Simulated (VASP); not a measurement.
# TiSb2 (I4/mcm) in VASP: a series of runs

TiSb2 is run at these levels: PBEsol; tasks: single point.

Program: VASP 6.6.1. These are calculated values, not measurements. Logs are shortened: lines on timing, memory, paths and dates and some standing lists are left out, and cuts for length are marked.

**1. The cell of the first run**

It takes space group I4/mcm (No. 140, tetragonal). Conventional cell: a = 6.562 Å, b = 6.562 Å, c = 5.628 Å, α = 90.00°, β = 90.00°, γ = 90.00°. Ti (site symmetry 422) has 2 Ti at 2.81 Å and 8 Sb at 2.86 Å within 3.7 Å. Sb (site symmetry m2m) has 11 Sb at 2.84 to 3.52 Å and 4 Ti at 2.86 Å within 3.7 Å.

**2. Single point, PBEsol**

Contents of INCAR:

```
SYSTEM = TiSb2
PREC = Accurate ; ENCUT = 520
EDIFF = 1E-7 ; ISMEAR = 0
SIGMA = 0.1 ; LREAL = .False.
LASPH = .True. ; NELM = 60
ALGO = Normal ; ISIF = 2
LWAVE = .False. ; LCHARG = .False.
GGA = PS ; NBANDS = 31
```

Contents of KPOINTS:

```
regular mesh
0
Gamma
  8 8 8
  0 0 0
```

Contents of POSCAR:

```
TiSb2
1.0
   -3.2808968517      3.2808968517      2.8140737192
    3.2808968517     -3.2808968517      2.8140737192
    3.2808968517      3.2808968517     -2.8140737192
Ti Sb
2 4
Direct
    0.2500000000      0.2500000000      0.0000000000
    0.7500000000      0.7500000000      0.0000000000
    0.6531474833      0.1531474833      0.8062949666
    0.1531474833      0.3468525167      0.5000000000
    0.3468525167      0.8468525167      0.1937050334
    0.8468525167      0.6531474833      0.5000000000
```

Potentials or basis: VASP PAW PBE potentials, release 64 (Ti_sv, Sb).

Launch:

```sh
$ cat potpaw_PBE.64/Ti_sv/POTCAR potpaw_PBE.64/Sb/POTCAR > POTCAR
$ mpirun -np 1 vasp_std > vasp.out
```

OUTCAR:

```text
SYSTEM = TiSb2
   PREC = Accurate
   ENCUT = 520
   EDIFF = 1E-7
   ISMEAR = 0
   LREAL = .False.
   LASPH = .True.
   NELM = 60
   ISIF = 2
   GGA = PS

 ion  position               nearest neighbor table
   1  0.250  0.250  0.000-   2 2.81   2 2.81   4 2.86   4 2.86   6 2.86   6 2.86   3 2.86   5 2.86
                             3 2.86   5 2.86
   2  0.750  0.750  0.000-   1 2.81   1 2.81   6 2.86   6 2.86   4 2.86   4 2.86   5 2.86   3 2.86
                             5 2.86   3 2.86
   3  0.653  0.153  0.806-   5 2.84   2 2.86   1 2.86   2 2.86   1 2.86   5 3.34   5 3.34   6 3.46
                             4 3.46   4 3.46   6 3.46   6 3.52   4 3.52   4 3.52   6 3.52
   4  0.153  0.347  0.500-   6 2.84   1 2.86   2 2.86   1 2.86   2 2.86   6 3.34   6 3.34   5 3.46
                             3 3.46   3 3.46   5 3.46   3 3.52   5 3.52   3 3.52   5 3.52
   5  0.347  0.847  0.194-   3 2.84   1 2.86   2 2.86   1 2.86   2 2.86   3 3.34   3 3.34   6 3.46
                             4 3.46   6 3.46   4 3.46   6 3.52   4 3.52   6 3.52   4 3.52
   6  0.847  0.653  0.500-   4 2.84   2 2.86   1 2.86   2 2.86   1 2.86   4 3.34   4 3.34   5 3.46
                             3 3.46   3 3.46   5 3.46   3 3.52   5 3.52   5 3.52   3 3.52

  LATTYP: Found a body centered tetragonal cell.
 ALAT       =     6.5617937034
 C/A-ratio  =     0.8577147793

  Lattice vectors:

 A1 = (  -3.2808968517,   3.2808968517,   2.8140737192)
 A2 = (   3.2808968517,  -3.2808968517,   2.8140737192)
 A3 = (   3.2808968517,   3.2808968517,  -2.8140737192)

Analysis of symmetry for initial positions (statically):
=====================================================================
 Subroutine PRICEL returns:
 Original cell was already a primitive cell.

 Routine SETGRP: Setting up the symmetry group for a
 body centered tetragonal supercell.

 Subroutine GETGRP returns: Found 16 space group operations
 (whereof  8 operations were pure point group operations)
 out of a pool of 16 trial point group operations.

The static configuration has the point symmetry C_4h.
 The point group associated with its full space group is D_4h.

Analysis of symmetry for dynamics (positions and initial velocities):
=====================================================================
 Subroutine PRICEL returns:
 Original cell was already a primitive cell.

 Routine SETGRP: Setting up the symmetry group for a
 body centered tetragonal supercell.

 Subroutine GETGRP returns: Found 16 space group operations
 (whereof  8 operations were pure point group operations)
 out of a pool of 16 trial point group operations.

The dynamic configuration has the point symmetry C_4h.
 The point group associated with its full space group is D_4h.

 Subroutine INISYM returns: Found 16 space group operations
 (whereof  8 operations are pure point group operations),
 and found     1 'primitive' translations

----------------------------------------------------------------------------------------

                                     Primitive cell

  volume of cell :     121.1660

  direct lattice vectors                    reciprocal lattice vectors
    -3.280896852  3.280896852  2.814073719     0.000000000  0.152397354  0.177678359
     3.280896852 -3.280896852  2.814073719     0.152397354  0.000000000  0.177678359
     3.280896852  3.280896852 -2.814073719     0.152397354  0.152397354  0.000000000

  length of vectors
     5.426562374  5.426562374  5.426562374     0.234082363  0.234082363  0.215522405

  position of ions in fractional coordinates (direct lattice)
     0.250000000  0.250000000  0.000000000
     0.750000000  0.750000000  0.000000000
     0.653147483  0.153147483  0.806294967
     0.153147483  0.346852517  0.500000000
     0.346852517  0.846852517  0.193705033
     0.846852517  0.653147483  0.500000000

  ion indices of the primitive-cell ions
   primitive index   ion index
                 1           1
                 2           2
                 3           3
                 4           4
                 5           5
                 6           6

----------------------------------------------------------------------------------------

 KPOINTS: regular mesh

Automatic generation of k-mesh.
 Grid dimensions read from file:
 generate k-points for:    8    8    8

 Generating k-lattice:

  Cartesian coordinates                     Fractional coordinates (reciprocal lattice)
     0.000000000  0.019049669  0.022209795     0.125000000  0.000000000  0.000000000
     0.019049669  0.000000000  0.022209795     0.000000000  0.125000000  0.000000000
     0.019049669  0.019049669  0.000000000     0.000000000  0.000000000  0.125000000

  Length of vectors
     0.029260295  0.029260295  0.026940301

  Shift w.r.t. Gamma in fractional coordinates (k-lattice)
     0.000000000  0.000000000  0.000000000

 Subroutine IBZKPT returns following result:
 ===========================================

 Found     59 irreducible k-points:

 Following reciprocal coordinates:
            Coordinates               Weight
  0.000000  0.000000  0.000000      1.000000
  0.125000 -0.000000  0.000000      8.000000
  0.250000 -0.000000  0.000000      8.000000
  0.375000  0.000000  0.000000      8.000000
  0.500000 -0.000000  0.000000      4.000000
  0.125000  0.125000  0.000000      8.000000
[... 16 lines left out ...]
  0.250000  0.125000  0.125000     16.000000
  0.375000  0.125000  0.125000      8.000000
 [... further k-points ...]
   k-points           NKPTS =     59   k-points in BZ     NKDIM =     59   number of bands    NBANDS=     31
   number of dos      NEDOS =    301   number of ions     NIONS =      6
   total plane-waves  NPLWV =  64000
   dimension x,y,z NGX =    40 NGY =   40 NGZ =   40
   dimension x,y,z NGXF=    80 NGYF=   80 NGZF=   80
   ions per type =               2   4
   NGX,Y,Z   is equivalent  to a cutoff of  12.25, 12.25, 12.25 a.u.
   NGXF,Y,Z  is equivalent  to a cutoff of  24.51, 24.51, 24.51 a.u.
 SYSTEM =  TiSb2
   PREC   = accura    normal or accurate (medium, high low for compatibility)
   ISTART =      0    job   : 0-new  1-cont  2-samecut
   ICHARG =      2    charge: 1-file 2-atom 10-const
   ISPIN  =      1    spin polarized calculation?
   LNONCOLLINEAR =      F non collinear calculations
   LSORBIT =      F    spin-orbit coupling
   LASPH  =      T    aspherical Exc in radial PAW
   ENCUT  =  520.0 eV  38.22 Ry    6.18 a.u.  10.09 10.09 10.09*2*pi/ulx,y,z
   NELM   =     60;   NELMIN=  2; NELMDL= -5     # of ELM steps
   EDIFF  = 0.1E-06   stopping-criterion for ELM
   LREAL  =      F    real-space projection
   EDIFFG = 0.1E-05   stopping-criterion for IOM
   NSW    =      0    number of steps for IOM
   IBRION =     -1    ionic relax: 0-MD 1-quasi-New 2-CG
   NFREE  =      0    steps in history (QN), initial steepest desc. (CG)
   ISIF   =      2    stress and relaxation
   ISYM   =      2    0-nonsym 1-usesym 2-fastsym
   POTIM  = 0.5000    time-step for ionic-motion
   TEBEG  =    0.0;   TEEND  =   0.0 temperature during run
   PSTRESS=    0.0 pullay stress
   NELECT =      44.0000    total number of electrons
   NUPDOWN=      -1.0000    fix difference up-down
   EMIN   =  10.00;   EMAX   =-10.00  energy-range for DOS
   EFERMI =   0.00;   METHOD = LEGACY
   ISMEAR =     0;   SIGMA  =   0.10  broadening in eV -4-tet -1-fermi 0-gaus
   EFERMI_NEDOS =   21; number of points for ismear=-14 and -15
   IALGO  =     38    algorithm
   IMIX   =      4    mixing-type and parameters
     AMIX     =   0.40;   BMIX     =  1.00
     AMIX_MAG =   1.60;   BMIX_MAG =  1.00
  volume/ion in A,a.u.               =      20.19       136.28
  Fermi-wavevector in a.u.,A,eV,Ry     =   1.167971  2.207146 18.560483  1.364157
  Thomas-Fermi vector in A             =   2.304464
   LORBIT       =      0    0 simple, 1 ext, 2 COOP (PROOUT), +10 PAW based schemes
   GGA     = PS    functional components
   LHFCALC =     F    Hartree Fock is set to
   AEXX    =    0.0000 exact exchange contribution
   IVDW    =     0    specifies the selected vdW correction
   LEPSILON=     F    determine dielectric tensor
   LRPA    =     F    only Hartree local field effects (RPA)
 non-spin polarized calculation
 Gauss-broadening in eV      SIGMA  =   0.10
  energy-cutoff  :      520.00
  volume of cell :      121.17
 maximum number of plane-waves:      3292
   NGX = 21   NGY = 21   NGZ = 21

 number of electron      43.9999998 magnetization

 Free energy of the ion-electron system (eV)
  ---------------------------------------------------
  ext. energy  EPLUGINS =         0.00000000
  ---------------------------------------------------
  free energy    TOTEN  =       -37.68010033 eV

  energy without entropy =      -37.67234362  energy(sigma->0) =      -37.67622198

 E-fermi :  10.4656     XC(G=0): -11.3647

 val. band max:       10.3171491076   @ k =  -0.2500  -0.2500   0.2500
 cond. band min:      10.4679881369   @ k =   0.2500   0.2500   0.2500
 fundamental gap:      0.1508390293
 Fermi energy:        10.4655743446

 k-point     1 :       0.0000    0.0000    0.0000
  band No.  band energies     occupation
      1     -46.1852      2.00000
      2     -46.1228      2.00000
      3     -22.7562      2.00000
      4     -22.6333      2.00000
      5     -22.6333      2.00000
      6     -22.5730      2.00000
[... 23 lines left out ...]
     30      13.1016      0.00000
     31      14.1500      0.00000

 k-point     2 :       0.1250   -0.0000    0.0000
  band No.  band energies     occupation
      1     -46.1828      2.00000
      2     -46.1252      2.00000
      3     -22.7378      2.00000
      4     -22.6311      2.00000
      5     -22.6311      2.00000
      6     -22.5754      2.00000
[... 23 lines left out ...]
     30      13.0608      0.00000
     31      13.9058      0.00000

 k-point     3 :       0.2500   -0.0000    0.0000
  band No.  band energies     occupation
      1     -46.1761      2.00000
      2     -46.1320      2.00000
      3     -22.6852      2.00000
      4     -22.6248      2.00000
      5     -22.6248      2.00000
      6     -22.5822      2.00000
[... 23 lines left out ...]
     30      13.1214      0.00000
     31      13.1801      0.00000

 k-point     4 :       0.3750    0.0000    0.0000
  band No.  band energies     occupation
      1     -46.1661      2.00000
      2     -46.1422      2.00000
      3     -22.6153      2.00000
      4     -22.6152      2.00000
      5     -22.6059      2.00000
      6     -22.5922      2.00000
[... 23 lines left out ...]
     30      12.9265      0.00000
     31      13.6083      0.00000

 k-point     5 :       0.5000   -0.0000    0.0000
  band No.  band energies     occupation
      1     -46.1541      2.00000
      2     -46.1541      2.00000
      3     -22.6038      2.00000
      4     -22.6038      2.00000
      5     -22.6038      2.00000
      6     -22.6038      2.00000
[... 23 lines left out ...]
     30      12.9816      0.00000
     31      13.6778      0.00000
[... 542 lines left out ...]
     30      13.5561      0.00000
     31      14.1197      0.00000

 k-point    22 :       0.1250    0.1250    0.1250
  band No.  band energies     occupation
      1     -46.1761      2.00000
      2     -46.1320      2.00000
      3     -22.6853      2.00000
      4     -22.6270      2.00000
      5     -22.6239      2.00000
      6     -22.5831      2.00000
[... 23 lines left out ...]
     30      13.1759      0.00000
     31      13.3973      0.00000

 k-point    23 :       0.2500    0.1250    0.1250
  band No.  band energies     occupation
      1     -46.1661      2.00000
      2     -46.1422      2.00000
      3     -22.6176      2.00000
      4     -22.6136      2.00000
      5     -22.6060      2.00000
      6     -22.5938      2.00000
[... 23 lines left out ...]
     30      13.1156      0.00000
     31      13.3574      0.00000

 k-point    24 :       0.3750    0.1250    0.1250
  band No.  band energies     occupation
      1     -46.1541      2.00000
      2     -46.1541      2.00000
      3     -22.6060      2.00000
      4     -22.6060      2.00000
      5     -22.6017      2.00000
      6     -22.6017      2.00000
[... 23 lines left out ...]
     30      12.9127      0.00000
     31      13.5099      0.00000

 [... further k-points ...]

------------------------ aborting loop because EDIFF is reached ----------------------------------------

  FORCE on cell =-STRESS in cart. coord.  units (eV):
  Direction    XX          YY          ZZ          XY          YZ          ZX
  --------------------------------------------------------------------------------------
  -------------------------------------------------------------------------------------
  Total        3.1963935      3.1963935      3.0496996      0.0000000      0.0000000     -0.0000000
  in kB       42.2659087     42.2659087     40.3261747      0.0000000      0.0000000     -0.0000000
  external PRESSURE =      41.6193307 kB  Pullay stress =       0.0000000 kB

 VOLUME and BASIS-vectors are now :
 -----------------------------------------------------------------------------
  energy-cutoff  :      520.00
  volume of cell :      121.17
      direct lattice vectors                 reciprocal lattice vectors
    -3.280896852  3.280896852  2.814073719     0.000000000  0.152397354  0.177678359
     3.280896852 -3.280896852  2.814073719     0.152397354  0.000000000  0.177678359
     3.280896852  3.280896852 -2.814073719     0.152397354  0.152397354  0.000000000

 POSITION                                       TOTAL-FORCE (eV/Angst)
 -----------------------------------------------------------------------------------
      0.00000      0.00000      1.40704         0.000000      0.000000     -0.000000
      0.00000      0.00000      4.22111         0.000000      0.000000     -0.000000
      1.00492      4.28582      0.00000         0.018594      0.018594      0.000000
      2.27597      1.00492      0.00000        -0.018594      0.018594     -0.000000
      2.27597     -1.00492      2.81407        -0.018594     -0.018594     -0.000000
      1.00492      2.27597      2.81407         0.018594     -0.018594     -0.000000
 -----------------------------------------------------------------------------------
    total drift:                               -0.000000     -0.000000      0.000000

  FREE ENERGIE OF THE ION-ELECTRON SYSTEM (eV)
  ---------------------------------------------------
  free  energy   TOTEN  =       -37.6801003311 eV

  energy  without entropy=      -37.6723436218  energy(sigma->0) =      -37.67622198
```

Run time: 6.5 min. Hardware: 1 thread of Oxide Virtual Turin-like, shared host; peak memory 0.31 GiB.

What came out:

```
Free energy            : -37.6801 eV
Pressure               : 4.2 GPa
Largest force          : 0.026 eV/Å
Band gap on the k mesh : zero (bands 22 and 23 overlap by 0.60 eV)
```

Forces in eV/Å, atoms in the order of the input:
```
Ti   0.000  0.000  0.000
Ti   0.000  0.000  0.000
Sb   0.019  0.019  0.000
Sb  -0.019  0.019  0.000
Sb  -0.019 -0.019  0.000
Sb   0.019 -0.019  0.000
```

Caveat: the cell stands under pressure; the PAW data sets were made with another functional, which shifts forces and pressure a little; spin-orbit coupling is left out, which moves the levels of the heavy elements.

**3. Single point, PBEsol**

This run uses another cell than the first one, of 20.76 Å³/atom.

Contents of INCAR:

```
  PREC = Accurate
  ENCUT = 520
  EDIFF = 1E-6
  ISMEAR = 0
  SIGMA = 0.1
  LREAL = False
  LASPH = True
  NELM = 60
  ALGO = Normal
  ISIF = 2
  LWAVE = False
  LCHARG = False
  GGA = PS
  NBANDS = 31
```

Contents of KPOINTS:

```
regular mesh
0
Gamma
  8 8 8
```

Contents of POSCAR:

```
TiSb2
1.0
   -3.3087111710      3.3087111710      2.8440003465
    3.3087111710     -3.3087111710      2.8440003465
    3.3087111710      3.3087111710     -2.8440003465
Ti Sb
2 4
Direct
    0.2500000000      0.2500000000      0.0000000000
    0.7500000000      0.7500000000      0.0000000000
    0.6530574853      0.1530574853      0.8061149706
    0.1530574853      0.3469425147      0.5000000000
    0.3469425147      0.8469425147      0.1938850294
    0.8469425147      0.6530574853      0.5000000000
```

Potentials or basis: VASP PAW PBE potentials, release 64 (Ti_sv, Sb).

Launch:

```sh
$ cat potpaw_PBE.64/Ti_sv/POTCAR potpaw_PBE.64/Sb/POTCAR > POTCAR
$ mpirun -np 1 vasp_std > vasp.out
```

It took 7.7 min on 1 thread of Oxide Virtual Turin-like, shared host; peak memory 0.34 GiB.

The run converged. Its results:

| Quantity | Value |
| --- | --- |
| Free energy | -37.7351 eV |
| Pressure | 1.1 GPa |
| Largest force | 0.014 eV/Å |
| Band gap on the k mesh | zero (bands 22 and 23 overlap by 0.58 eV) |

Forces on the atoms (eV/Å):
```
Ti   0.000  0.000  0.000
Ti   0.000  0.000  0.000
Sb   0.010  0.010  0.000
Sb  -0.010  0.010  0.000
Sb  -0.010 -0.010  0.000
Sb   0.010 -0.010  0.000
```

Levels at points of the mesh, in eV from the Fermi level:
| k point | band 18 | band 19 | band 20 | band 21 | band 22 | band 23 | band 24 | band 25 | band 26 | band 27 |
| --- | --- | --- | --- | --- | --- | --- | --- | --- | --- | --- |
| (0.00, 0.00, 0.00) | -3.15 | -3.15 | -2.48 | -1.76 | -0.95 | 0.36 | 0.80 | 1.48 | 1.48 | 1.88 |
| (0.50, 0.00, 0.00) | -2.02 | -1.28 | -1.28 | -0.60 | -0.60 | 0.49 | 0.49 | 0.99 | 0.99 | 1.90 |
| (0.50, 0.50, 0.00) | -2.75 | -2.53 | -1.96 | -0.79 | -0.70 | 0.33 | 0.68 | 1.11 | 1.90 | 2.05 |
| (0.50, 0.50, 0.50) | -2.13 | -0.65 | -0.61 | -0.55 | 0.59 | 0.59 | 0.65 | 0.77 | 2.00 | 2.00 |

Caveat: the PAW data sets were made with another functional, which shifts forces and pressure a little; spin-orbit coupling is left out, which moves the levels of the heavy elements.
